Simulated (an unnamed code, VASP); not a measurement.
## Cross-check of TiTe2 between VASP and the unnamed code

Aim: how closely do two programs agree when they are given the same cell, functional and k mesh?

Calculated with the unnamed code; plane waves, with VASP 6.6.1 beside it; single point at PBE, band structure at PBE, spin-orbit coupling and single point at PBE, spin-orbit coupling.

## 1. The starting structure

The structure is trigonal, space group P-3m1 (No. 164). Conventional cell: a = 3.777 Å, b = 3.777 Å, c = 6.498 Å, α = 90.00°, β = 90.00°, γ = 120.00°. Nearest to Ti lie 6 Te at 2.77 Å. Nearest to Te lie 3 Ti at 2.77 Å. Farther neighbours and most contacts between anions are not listed.

Structure file:

```cif
data_structure
_symmetry_space_group_name_H-M 'P 1'
_symmetry_Int_Tables_number 1
_cell_length_a 3.7770
_cell_length_b 3.7770
_cell_length_c 6.4980
_cell_angle_alpha 90.000
_cell_angle_beta 90.000
_cell_angle_gamma 120.000
_cell_volume 80.28
loop_
_atom_site_label
_atom_site_type_symbol
_atom_site_fract_x
_atom_site_fract_y
_atom_site_fract_z
_atom_site_occupancy
Ti1 Ti 0.00000 0.00000 0.00000 1
Te2 Te 0.66667 0.33333 0.26280 1
Te3 Te 0.33333 0.66667 0.73720 1
```

## 2. The unnamed code: single point, PBE

The unnamed code runs on its default PAW (the set named soft_2) files.

A single point gives forces, pressure and levels at one fixed geometry, so differences don't come from the geometry; what else differs is listed under the comparison.

input.yaml

```yaml
crystal:
  lattice:
    - [3.777, 0.0, 0.0]
    - [-1.8885, 3.2709779501, 0.0]
    - [0.0, 0.0, 6.498]
  atoms:
    - { symbol: Ti, position: [0.0, 0.0, 0.0] }
    - { symbol: Te, position: [0.6666666667, 0.3333333333, 0.2628] }
    - { symbol: Te, position: [0.3333333333, 0.6666666667, 0.7372] }
hamiltonian:
  xc: pbe
  pseudopotentials: { kind: paw }
kpoints:
  mp_grid: { grid: [7, 7, 4] }
scf:
  occupations: { method: fermi_dirac, width: 0.05 }
  n_extra_bands: 4
output:
  forces: true
  stress: true
  eigenvalues: true
  write_density: true
  write_potential: true
  elf: true
  volumetric_format: npy
```

The run is started by

```bash
$ dft run input.yaml --threads 2 --pin off --max-ram 4608MiB --backend cpu --events-out ev --progress --plain --runs-dir out
```

Numbers of over 12 decimals in the logs are rounded to 6 here.

Log:

```text
scf.n_extra_bands = 4 over 22 filled bands (N_el = 44.0): the run solves 26 bands
Engine: dft, aarch64-unknown-linux-gnu
Pseudopotentials: kind: paw
Pseudopotential: Ti, paw, valence charge 12, recommended cutoff 420 eV (normal), Ti.paw
Pseudopotential: Te, paw, valence charge 16, recommended cutoff 420 eV (normal), Te.paw
Functional definition: PBE
  parameter kappa = 0.804
  parameter beta = 0.066725
  exchange = pbe_x(kappa = kappa, mu = beta*pi^2/3)
  correlation = pbe_c(beta = beta)
Crystal: 3 atoms, lattice volume = 80.279 Å³
Basis set: ecut = 420 eV, 1581 PW (Γ), exchange–correlation on 54×54×90 points (8 copies of the dense FFT grid, shifted against one another)
Bands: 26, of which v1, the nominal top of the filled ones, is band 22 counted from 1 (21 counted from 0)
Symmetry: 12 space group operations
Space group: P-3m1 (ITA 164), of the structure as read, at distance tolerance 4.3e-5 Å
k-points: 28 of 196
Non-local potential: Ti, projectors of the file, l = 0: 3, l = 1: 2, l = 2: 3, l = 3: 1
Non-local potential: Te, projectors of the file, l = 0: 2, l = 1: 2, l = 2: 2, l = 3: 2
PAW form: soft (Blöchl's): semilocal exchange-correlation on the pseudo side does not see the compensation charge
PAW one-centre angular grid: Ti, 590 points (default); XC on 64 Gauss nodes
PAW one-centre angular grid: Te, 590 points (default); XC on 64 Gauss nodes
Initial density: superposition of atomic densities (neutral atoms: chi_scale 0, normalization atom), corrected by the library's trained network
Initial wavefunctions: pseudopotential atomic-orbital guess
Functional: x = pbe(κ = 0.804, μ = 0.219515), c = pbe(β = 0.066725)
SCF iter   1: F=—  HF=-16461.683738 eV  |F-HF|=—  |Δ(HF+E_count)|=         —  Δρ=3.09e-3  dr2=1.25e-2  ethr=1.77e-3  ⟨swp⟩=6.0  Hψ=3250  notcnv=0
preconditioner: auto → LDOS  [metal: Δε(μ)=0.104 eV  Ē_g=5.996 eV  σ=0.050 eV  W_gap=0.44  n_scr=22 (ndim 8)  ℏωp=16.6 eV  f_vac=0.014  D(μ)=1.25/eV (n_scr^D=2)  β→1.0]
SCF iter   2: F=—  HF=-16461.684504 eV  |F-HF|=—  |Δ(HF+E_count)|=   7.66e-4  Δρ=3.66e-3  dr2=2.02e-2  ethr=2.83e-5  ⟨swp⟩=2.0  Hψ=1651  notcnv=0
SCF iter   3: F=—  HF=-16461.682086 eV  |F-HF|=—  |Δ(HF+E_count)|=   2.42e-3  Δρ=6.60e-4  dr2=7.52e-4  ethr=2.83e-5  ⟨swp⟩=2.4  Hψ=1077  notcnv=0
SCF iter   4: F=—  HF=-16461.682031 eV  |F-HF|=—  |Δ(HF+E_count)|=   5.53e-5  Δρ=1.38e-4  dr2=3.01e-5  ethr=1.71e-6  ⟨swp⟩=2.0  Hψ=829  notcnv=0
SCF iter   5: F=—  HF=-16461.682010 eV  |F-HF|=—  |Δ(HF+E_count)|=   2.10e-5  Δρ=4.15e-5  dr2=2.97e-6  ethr=6.85e-8  ⟨swp⟩=2.0  Hψ=1313  notcnv=0
SCF iter   6: F=-16461.682010 eV  HF=-16461.682010 eV  |F-HF|=5.89e-8  |Δ(HF+E_count)|=   1.65e-7  Δρ=1.04e-5  dr2=4.37e-8  ethr=2.27e-10  ⟨swp⟩=7.6  Hψ=5252  notcnv=0
SCF 1 converged in 6 iterations: F = -16461.682010 eV  dr2 = 4.37e-8
  greatest PAW one-centre occupation: 0.999 electrons in one spin orbital (limit 2), on the Ti atom at site 0 (counted from 0), in its partial waves of l = 0
SCF converged after 6 iterations
Free energy (F): -16461.682010 eV
Harris-Foulkes:  -16461.682010 eV  (|F-HF|=5.89e-8)
Internal energy: -16461.671157 eV  (E = F + TS)
E sigma→0 (E₀):  -16461.676583 eV
Entropy (-TS):   -0.010853 eV (-3.618 meV/atom)
Fermi energy:    10.250536 eV
--- Per-component energies (eV) ---
  E_band       = -668.391656
  E_kinetic    = 633.172202
  E_local      = -3434.157814  (includes V_loc(G=0)·N_el)
  E_nonlocal   = -611.954084
  E_hartree    = 2003.355005
  E_xc         = -346.531428
  E_vxc        = -330.931313  (∫ρ·V_xc dr)
  E_paw        = -10372.613124  (= ΣΔE_a)
  E_vpaw       = -931.236980  (= ΣTr[D̂ρ^β])
  E_aug_tail   = -0.000223  (compensation charges beyond the density's cutoff)
  E_ewald      = -4332.941691
  E_smearing   = -0.010853  (= −TS)
  E_closure    = -0.000000  (closes the sum)
  Σ components = -16461.682010   (vs F -16461.682010, Δ=0.00e0)
--- Forces (eV/Å), atoms counted from 1 ---
  atom   1  Ti     0.00000000     0.00000000     0.00000000
  atom   2  Te     0.00000000     0.00000000    -0.01191904
  atom   3  Te    -0.00000000    -0.00000000     0.01191904
  max |Σ_I F_I| component: 7.89e-31 eV/Å
--- Stress (GPa, compression-positive) ---
        0.779245       0.000000      -0.000000
       -0.000000       0.779245      -0.000000
       -0.000000       0.000000       1.092705
  P = ⅓ Tr σ = 0.8837 GPa (8.837 kbar)
--- Band table (eV; the first three rows and the last of 28) ---
  k-point 0: bands = [... 18 lower, 8.5958, 10.6225, 10.6719, 10.6719, 10.8384, 11.3394, 11.3394, 13.3288]
  k-point 1: bands = [... 18 lower, 8.6307, 9.2515, 10.6661, 10.6661, 11.1723, 11.1723, 11.2183, 13.5498]
  k-point 2: bands = [... 18 lower, 8.6678, 8.6678, 10.6613, 10.6613, 11.0222, 11.0222, 11.2923, 13.7597]
  k-point 27: bands = [... 18 lower, 7.0685, 7.3123, 8.5104, 8.6323, 11.0980, 11.1901, 11.5165, 12.8701]
```

Wall time 4.5 s (2 threads of Arm Neoverse N1, shared host); peak memory 0.37 GiB.

In the SCF lines HF is the Harris–Foulkes energy and dr2 the Hartree energy of the density residual, in eV; the loop may stop once dr2 is under the threshold and the program's other checks hold. Hψ counts applications of the Hamiltonian.

The run ends at a pressure of 0.88 GPa, with forces up to 0.012 eV/Å.

## 3. VASP: single point, PBE

The same cell, functional, mesh and smearing now go to VASP, with its own data sets and cutoff.

Lines of VASP's logs that name or quote its potential files are left out.

INCAR

```
SYSTEM = TiTe2
PREC = Accurate
ENCUT = 400
EDIFF = 1E-06
NELM = 100
ISMEAR = -1
SIGMA = 0.05
LREAL = .FALSE.
ALGO = Normal
GGA = PE
NBANDS = 18
LASPH = .TRUE.
LORBIT = 11
LWAVE = .FALSE.
LCHARG = .FALSE.
KPAR = 4
ISIF = 2
```

POSCAR

```
TiTe2
1.0
    3.7770000000      0.0000000000      0.0000000000
   -1.8885000000      3.2709779501      0.0000000000
    0.0000000000      0.0000000000      6.4980000000
Ti Te
1 2
Direct
    0.0000000000      0.0000000000      0.0000000000
    0.6666666667      0.3333333333      0.2628000000
    0.3333333333      0.6666666667      0.7372000000
```

KPOINTS

```
Automatic mesh
0
Gamma
7 7 4
0 0 0
```

Potentials, in the order of the species: Ti_sv and Te (PBE family, release 64).

The run is started by

```bash
$ mpirun -np 4 vasp_std
```

Log:

```text
[banner, memory and clock lines left out]
running    4 mpi-ranks, on    1 nodes
 distrk:  each k-point on    1 cores,    4 groups
 distr:  one band on    1 cores,    1 groups

 POSCAR found type information on POSCAR TiTe
 POSCAR found :  2 types and       3 ions
 LDA part: xc-table for (Slater+PW92), standard interpolation
 POSCAR, INCAR and KPOINTS ok, starting setup
 FFT: planning ... GRIDC
 FFT: planning ... GRID_SOFT
 FFT: planning ... GRID
 WAVECAR not read
 entering main loop
       N       E                     dE             d eps       ncg     rms          rms(c)
DAV:   1     0.159222172433E+03    0.15922E+03   -0.95038E+03  1008   0.103E+03
DAV:   2    -0.477870215525E+01   -0.16400E+03   -0.16040E+03  1110   0.279E+02
DAV:   3    -0.180520465379E+02   -0.13273E+02   -0.13006E+02  1542   0.778E+01
DAV:   4    -0.184388785548E+02   -0.38683E+00   -0.38605E+00  1272   0.127E+01
DAV:   5    -0.184550452732E+02   -0.16167E-01   -0.16163E-01  1568   0.248E+00    0.121E+01
DAV:   6    -0.186366151270E+02   -0.18157E+00   -0.40119E+01  1148   0.395E+01    0.147E+01
DAV:   7    -0.164659123247E+02    0.21707E+01   -0.32559E+01  1266   0.340E+01    0.552E+00
DAV:   8    -0.162156131273E+02    0.25030E+00   -0.14339E+00  1142   0.848E+00    0.178E+00
DAV:   9    -0.162357648809E+02   -0.20152E-01   -0.33165E-01  1340   0.372E+00    0.165E+00
DAV:  10    -0.162144905522E+02    0.21274E-01   -0.28037E-01  1234   0.381E+00    0.823E-01
DAV:  11    -0.162122020086E+02    0.22885E-02   -0.28971E-02  1186   0.131E+00    0.403E-01
DAV:  12    -0.162120590142E+02    0.14299E-03   -0.32979E-03  1180   0.433E-01    0.261E-01
DAV:  13    -0.162119726257E+02    0.86389E-04   -0.33531E-04  1216   0.144E-01    0.570E-02
DAV:  14    -0.162119742475E+02   -0.16218E-05   -0.12979E-05  1212   0.268E-02    0.427E-02
DAV:  15    -0.162119673003E+02    0.69473E-05   -0.30955E-05  1228   0.421E-02    0.664E-03
DAV:  16    -0.162119673094E+02   -0.91318E-08   -0.81407E-07   654   0.649E-03
   1 F= -.16211967E+02 E0= -.16206584E+02  d E =-.107675E-01
```

OUTCAR, selected parts (step 3):

```text
ion  position               nearest neighbor table
   1  0.000  0.000  0.000-   2 2.77   3 2.77   2 2.77   3 2.77   2 2.77   3 2.77
   2  0.667  0.333  0.263-   1 2.77   1 2.77   1 2.77
   3  0.333  0.667  0.737-   1 2.77   1 2.77   1 2.77

  LATTYP: Found a hexagonal cell.
 ALAT       =     3.7770000000
 C/A-ratio  =     1.7204130262

 Subroutine GETGRP returns: Found 12 space group operations
 (whereof 12 operations were pure point group operations)

The static configuration has the point symmetry D_3d.

 Found     28 irreducible k-points:

   k-points           NKPTS =     28   k-points in BZ     NKDIM =     28   number of bands    NBANDS=     18

   dimension x,y,z NGX =    28 NGY =   28 NGZ =   42
   dimension x,y,z NGXF=    56 NGYF=   56 NGZF=   84

   ENCUT  =  400.0 eV  29.40 Ry    5.42 a.u.   6.16  6.16 10.60*2*pi/ulx,y,z

   NELECT =      24.0000    total number of electrons

 k-points in reciprocal lattice and weights: Automatic mesh
   0.00000000  0.00000000  0.00000000       0.005
   0.14285714  0.00000000  0.00000000       0.031
   0.28571429  0.00000000  0.00000000       0.031
   0.42857143  0.00000000  0.00000000       0.031
   0.14285714  0.14285714  0.00000000       0.031
   0.28571429  0.14285714  0.00000000       0.061
   0.42857143  0.14285714  0.00000000       0.031
   0.28571429  0.28571429  0.00000000       0.031
   0.00000000  0.00000000  0.25000000       0.010
[...]
0.42857143  0.14285714  0.50000000       0.031
   0.28571429  0.28571429  0.50000000       0.031

 average (electrostatic) potential at core
       1 -74.7407       2 -87.3512       3 -87.3512

 E-fermi :   6.7988

 k-point     1 :       0.0000    0.0000    0.0000
  band No.  band energies     occupation
    ...
      5      -5.5794      2.00000
      6      -4.0785      2.00000
      7       1.6017      2.00000
      8       5.1418      2.00000
      9       5.1418      2.00000
     10       7.1699      0.00119
     11       7.2161      0.00047
     12       7.2161      0.00047
     13       7.3953      0.00001
     14       7.8918      0.00000
    ...

 k-point     2 :       0.1429    0.0000    0.0000
  band No.  band energies     occupation
    ...
      7       1.8758      2.00000
      8       4.6193      2.00000
      9       5.1691      2.00000
     10       5.9364      2.00000
     11       6.6734      1.84932
     12       7.0844      0.00659
     13       7.1400      0.00217
     14       7.8567      0.00000
     15       8.1023      0.00000
     16       9.5379      0.00000
    ...

 k-point     3 :       0.2857    0.0000    0.0000
  band No.  band energies     occupation
    ...
      8       3.4109      2.00000
      9       4.0877      2.00000
     10       5.1732      2.00000
     11       5.9361      2.00000
     12       6.0316      2.00000
     13       6.9752      0.05704
     14       8.0363      0.00000
     15       8.0800      0.00000
     16       9.7556      0.00000
     17      10.0010      0.00000
    ...

  Total        0.3190283      0.3190283      0.4851703     -0.0000000      0.0000000      0.0000000
  in kB        6.3670087      6.3670087      9.6827885     -0.0000000      0.0000000      0.0000000
  external PRESSURE =       7.4722687 kB  Pullay stress =       0.0000000 kB

  energy-cutoff  :      400.00
  volume of cell :       80.28
      direct lattice vectors                 reciprocal lattice vectors
     3.777000000  0.000000000  0.000000000     0.264760392  0.152859484  0.000000000
    -1.888500000  3.270977950  0.000000000     0.000000000  0.305718967  0.000000000
     0.000000000  0.000000000  6.498000000     0.000000000  0.000000000  0.153893506

 POSITION                                       TOTAL-FORCE (eV/Angst)
 -----------------------------------------------------------------------------------
      0.00000      0.00000      0.00000        -0.000000      0.000000      0.000000
      1.88850      1.09033      1.70767         0.000000      0.000000      0.000953
     -0.00000      2.18065      4.79033        -0.000000      0.000000     -0.000953
 -----------------------------------------------------------------------------------
    total drift:                                0.000000     -0.000000     -0.000000

  FREE ENERGIE OF THE ION-ELECTRON SYSTEM (eV)
  ---------------------------------------------------
  free  energy   TOTEN  =       -16.2119673094 eV

  energy  without entropy=      -16.2011997954  energy(sigma->0) =      -16.20658355

 total charge
# of ion       s       p       d       tot
------------------------------------------
    1        2.165   6.121   1.872  10.158
    2        1.383   1.997   0.038   3.417
    3        1.383   1.997   0.038   3.417
--------------------------------------------------
tot          4.930  10.115   1.948  16.993

[... 3 further parts left out ...]
```

This run has no spin polarisation, so a moment on Ti, if there is one, isn't seen.

## 4. Comparison

Known differences besides the potentials themselves: the data sets hold 44 valence electrons in the unnamed code (default PAW (the set named soft_2) files) and 24 in VASP; the cutoff is 420 eV in the unnamed code and 400 eV in VASP. Total energies have different zeros and are not compared.

The two programs side by side:

```csv
quantity,unnamed code,VASP,difference
pressure (GPa),0.88,0.75,+0.14
```

At this near-relaxed geometry the largest component of a force difference is 13 meV/Å.

## 5. The unnamed code: band structure, PBE, spin-orbit coupling

With cell and atoms fixed, the geometry can't cause a difference; cores, projectors, grids and the points listed under the comparison can.

input.yaml

```yaml
crystal:
  lattice:
    - [3.777, 0.0, 0.0]
    - [-1.8885, 3.2709779501, 0.0]
    - [0.0, 0.0, 6.498]
  atoms:
    - { symbol: Ti, position: [0.0, 0.0, 0.0] }
    - { symbol: Te, position: [0.6666666667, 0.3333333333, 0.2628] }
    - { symbol: Te, position: [0.3333333333, 0.6666666667, 0.7372] }
hamiltonian:
  xc: pbe
  pseudopotentials: { kind: paw_fr }
magnetization:
  noncollinear: true
  spin_orbit: true
kpoints:
  mp_grid: { grid: [8, 8, 4] }
  band_path:
    path:
      - [0.0, 0.0, 0.0]
      - [0.13333, 0.0, 0.0]
      - [0.3, 0.0, 0.0]
      - [0.46667, 0.0, 0.0]
      - [0.46667, 0.06667, 0.0]
      - [0.41111, 0.17778, 0.0]
      - [0.35556, 0.28889, 0.0]
      - [0.28889, 0.28889, 0.0]
      - [0.17778, 0.17778, 0.0]
      - [0.06667, 0.06667, 0.0]
      - [0.0, 0.0, 0.03333]
      - [0.0, 0.0, 0.2]
      - [0.0, 0.0, 0.36667]
      - [0.0, 0.0, 0.5]
      - [0.16667, 0.0, 0.5]
      - [0.3, 0.0, 0.5]
      - [0.46667, 0.0, 0.5]
      - [0.46667, 0.06667, 0.5]
      - [0.41111, 0.17778, 0.5]
      - [0.35556, 0.28889, 0.5]
      - [0.28889, 0.28889, 0.5]
      - [0.17778, 0.17778, 0.5]
      - [0.06667, 0.06667, 0.5]
      - [0.5, 0.0, 0.46667]
      - [0.5, 0.0, 0.3]
      - [0.5, 0.0, 0.13333]
      - [0.33333, 0.33333, 0.0]
      - [0.33333, 0.33333, 0.16667]
      - [0.33333, 0.33333, 0.33333]
      - [0.33333, 0.33333, 0.5]
    npoints: 1
scf:
  occupations: { method: fermi_dirac, width: 0.05 }
  n_extra_bands: 14
output:
  forces: true
  stress: true
  eigenvalues: true
```

The run is started by

```bash
$ dft run input.yaml --threads 2 --pin off --max-ram 4608MiB --backend cpu --events-out ev --progress --plain --runs-dir out
```

Log:

```text
[...]
non-collinear run that drives no moment, with spin-orbit: no starting moment large enough to seed its density (crystal.atoms[].spin), no starting occupations that ask for one, no magnetisation constraint and no magnetic field, so the semilocal B_xc is pinned to zero
Crystal: 3 atoms, lattice volume = 80.279 Å³
[...]
k-point 1: bands = [... 40 lower, 10.6599, 10.6599, 10.6640, 10.6640, 10.7997, 10.7997, 11.2915, 11.2915, ... 10 higher]
  k-point 2: bands = [... 40 lower, 10.6588, 10.6588, 10.6588, 10.6588, 10.6823, 10.6823, 11.2903, 11.2903, ... 10 higher]
  k-point 34: bands = [... 40 lower, 8.4695, 8.4695, 8.7460, 8.7460, 10.9736, 10.9736, 11.3686, 11.3686, ... 10 higher]
[key lines of the parts left out:]
SCF converged after 11 iterations
Magnetization: |M| = 0.0000 μB,  M = (+0.0000, +0.0000, +0.0000) μB
Free energy (F): -16467.189525 eV
Fermi energy:    10.270285 eV
P = ⅓ Tr σ = 0.9987 GPa (9.987 kbar)
```

Wall time 59 s (2 threads); peak memory 0.67 GiB; 1.9 min of CPU time.

[end of part 1 of 2]

[Lines on the potential files, build, host, timing and source positions are cut from VASP's logs without a mark.]

[Logs are printed without paths, hosts, clocks, repeated set-up lines and the standing remarks that a program may print on its own settings, such as how far it seeks lower states.]

[Hosts, paths, dates, database ids (printed as entryN), source tags and the programs' standing remarks are cut or masked in the printed files.]
